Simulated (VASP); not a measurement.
# MgRh (Cmmm) in VASP: a series of runs, part 2 of 2

VASP 6.6.1.

### Step 3. Single point, PBEsol (strain +0.0187 x Voigt [0, 0, 0, 0, 1, 0])

Input file INCAR:

```
SYSTEM = MgRh
ALGO     = Fast           ! electronic algorithm
EDIFF    = 1E-6           ! SCF threshold, eV
ENCUT    = 520            ! plane-wave cutoff, eV
GGA      = PS             ! functional
ISIF     = 2              ! what is computed and relaxed
ISMEAR   = 0              ! smearing method
LASPH    = .TRUE.         ! aspherical terms in the spheres
LCHARG   = .TRUE.         ! write CHGCAR
LELF     = .TRUE.         ! ELF
LREAL    = .FALSE.        ! projectors in reciprocal space
LVHAR    = .TRUE.       
LWAVE    = .FALSE.        ! write WAVECAR
NBANDS   = 16             ! bands
NELM     = 100            ! most SCF steps
PREC     = Accurate       ! precision mode
SIGMA    = 0.15           ! smearing width, eV
```

Input file KPOINTS:

```
k-points
0
G
  16 16 16
  0 0 0
```

Input file POSCAR:

```
MgRh
1.0
    3.0992000000      0.0000000000      0.0289775200
    0.0000000000      3.0992000000      0.0000000000
    0.0289775200      0.0000000000      3.0992000000
Mg Rh
1 1
Direct
    0.0000000000      0.0000000000      0.0000000000
    0.5000000000      0.5000000000      0.5000000000
```

Potentials or basis: VASP PAW PBE potentials, release 64 (Mg, Rh_pv).

Command:

```console
$ cat potpaw_PBE.64/Mg/POTCAR potpaw_PBE.64/Rh_pv/POTCAR > POTCAR
$ mpirun -np 1 vasp_std > vasp.out
```

OUTCAR:

```text
SYSTEM = MgRh
   EDIFF = 1E-6
   ENCUT = 520
   GGA = PS
   ISIF = 2
   ISMEAR = 0
   LASPH = .TRUE.
   LREAL = .FALSE.
   NELM = 100
   PREC = Accurate

 ion  position               nearest neighbor table
   1  0.000  0.000  0.000-   2 2.67   2 2.67   2 2.67   2 2.67   2 2.70   2 2.70   2 2.70   2 2.70

   2  0.500  0.500  0.500-   1 2.67   1 2.67   1 2.67   1 2.67   1 2.70   1 2.70   1 2.70   1 2.70

  LATTYP: Found a base centered orthorhombic cell.
 ALAT       =     4.3419502707
 B/A-ratio  =     1.0188764952
 C/A-ratio  =     0.7137806301

  Lattice vectors:

 A1 = (  -3.0992000000,   0.0000000000,  -0.0289775200)
 A2 = (   0.0289775200,   0.0000000000,   3.0992000000)
 A3 = (   0.0000000000,   3.0992000000,   0.0000000000)

Analysis of symmetry for initial positions (statically):
=====================================================================
 Subroutine PRICEL returns:
 Original cell was already a primitive cell.

 Routine SETGRP: Setting up the symmetry group for a
 base centered orthorhombic supercell.

 Subroutine GETGRP returns: Found  8 space group operations
 (whereof  8 operations were pure point group operations)
 out of a pool of  8 trial point group operations.

The static configuration has the point symmetry D_2h.

Analysis of symmetry for dynamics (positions and initial velocities):
=====================================================================
 Subroutine PRICEL returns:
 Original cell was already a primitive cell.

 Routine SETGRP: Setting up the symmetry group for a
 base centered orthorhombic supercell.

 Subroutine GETGRP returns: Found  8 space group operations
 (whereof  8 operations were pure point group operations)
 out of a pool of  8 trial point group operations.

The dynamic configuration has the point symmetry D_2h.

 Subroutine INISYM returns: Found  8 space group operations
 (whereof  8 operations are pure point group operations),
 and found     1 'primitive' translations

[... 112 lines left out ...]
   IMIX   =      4    mixing-type and parameters
     AMIX     =   0.40;   BMIX     =  1.00
     AMIX_MAG =   1.60;   BMIX_MAG =  1.00
  volume/ion in A,a.u.               =      14.88       100.43
  Fermi-wavevector in a.u.,A,eV,Ry     =   1.358274  2.566766 25.101517  1.844909
  Thomas-Fermi vector in A             =   2.485122
   LORBIT       =      0    0 simple, 1 ext, 2 COOP (PROOUT), +10 PAW based schemes
   GGA     = PS    functional components
   LHFCALC =     F    Hartree Fock is set to
   AEXX    =    0.0000 exact exchange contribution
   IVDW    =     0    specifies the selected vdW correction
   LEPSILON=     F    determine dielectric tensor
   LRPA    =     F    only Hartree local field effects (RPA)
 non-spin polarized calculation
 RMM-DIIS sequential band-by-band and
 Gauss-broadening in eV      SIGMA  =   0.15
  energy-cutoff  :      520.00
  volume of cell :       29.77
 maximum number of plane-waves:       832
   NGX = 11   NGY = 11   NGZ = 11

 number of electron      17.0000010 magnetization

 Free energy of the ion-electron system (eV)
  ---------------------------------------------------
  ext. energy  EPLUGINS =         0.00000000
  ---------------------------------------------------
  free energy    TOTEN  =       -10.63364693 eV

  energy without entropy =      -10.61798196  energy(sigma->0) =      -10.62581445

 E-fermi :   6.5988     XC(G=0): -11.8139

 val. band max:        6.5981406756   @ k =   0.2500   0.5000   0.0625
 cond. band min:       6.5988084512   @ k =  -0.4375   0.3125   0.3750
 fundamental gap:      0.0006677756
 Fermi energy:         6.5987516248

 k-point     1 :       0.0000    0.0000    0.0000
  band No.  band energies     occupation
      1     -38.5160      2.00000
      2     -38.5112      2.00000
      3     -38.5058      2.00000
      4      -0.4058      2.00000
      5       3.6967      2.00000
      6       3.6990      2.00000
[... 433 lines left out ...]
      3     -38.5046      2.00000
      4       1.4107      2.00000
      5       4.0878      2.00000
      6       4.2936      2.00000
[... 8 lines left out ...]
     15      22.5010      0.00000
     16      23.4829      0.00000

 [... further k-points ...]

------------------------ aborting loop because EDIFF is reached ----------------------------------------

  FORCE on cell =-STRESS in cart. coord.  units (eV):
  Direction    XX          YY          ZZ          XY          YZ          ZX
  --------------------------------------------------------------------------------------
  -------------------------------------------------------------------------------------
  Total       -0.3352228     -0.3300361     -0.3352228      0.0000000      0.0000000     -0.2743884
  in kB      -18.0440175    -17.7648374    -18.0440175      0.0000000      0.0000000    -14.7694894
  external PRESSURE =     -17.9509575 kB  Pullay stress =       0.0000000 kB

 VOLUME and BASIS-vectors are now :
 -----------------------------------------------------------------------------
  energy-cutoff  :      520.00
  volume of cell :       29.77
      direct lattice vectors                 reciprocal lattice vectors
     3.099200000  0.000000000  0.028977520     0.322692124  0.000000000 -0.003017171
     0.000000000  3.099200000  0.000000000     0.000000000  0.322663913  0.000000000
     0.028977520  0.000000000  3.099200000    -0.003017171  0.000000000  0.322692124

 POSITION                                       TOTAL-FORCE (eV/Angst)
 -----------------------------------------------------------------------------------
      0.00000      0.00000      0.00000         0.000000      0.000000      0.000000
      1.56409      1.54960      1.56409        -0.000000      0.000000      0.000000
 -----------------------------------------------------------------------------------
    total drift:                                0.000000     -0.000000     -0.000000

  FREE ENERGIE OF THE ION-ELECTRON SYSTEM (eV)
  ---------------------------------------------------
  free  energy   TOTEN  =       -10.6336469256 eV

  energy  without entropy=      -10.6179819646  energy(sigma->0) =      -10.62581445
```

Run time: 63 s. Hardware: 1 thread of Intel Xeon 6975P-C (Granite Rapids), shared host; peak memory 0.41 GiB.

Results:

```yaml
Free_energy: -10.6336 eV
Pressure: -1.8 GPa
Band_gap_on_the_k_mesh: zero (an odd number of electrons rules out a gap without spin polarisation)
```

Levels at points of the mesh, in eV from the Fermi level:
```tsv
k point	band 6	band 7	band 8	band 9	band 10	band 11	band 12	band 13
(0.00, 0.00, 0.00)	-2.90	-0.21	-0.18	-0.15	8.31	8.32	8.33	11.47
(0.50, 0.00, 0.00)	-2.40	-1.23	-1.22	-0.04	1.71	9.24	11.73	11.73
(0.00, 0.50, 0.00)	-2.40	-1.26	-1.19	-0.04	1.70	9.25	11.71	11.75
(0.50, 0.50, 0.00)	-1.07	-1.07	0.69	0.69	0.69	4.55	7.38	14.42
(0.50, 0.00, 0.50)	-1.07	-1.06	0.56	0.69	0.83	4.54	7.39	14.50
(0.50, 0.50, 0.50)	-3.08	0.75	0.75	4.43	4.56	4.70	7.52	9.06
```

Caveat: the cell differs from its parent crystal (strain +0.0187 x Voigt [0, 0, 0, 0, 1, 0]); the PAW data sets were made with another functional, which shifts forces and pressure a little.
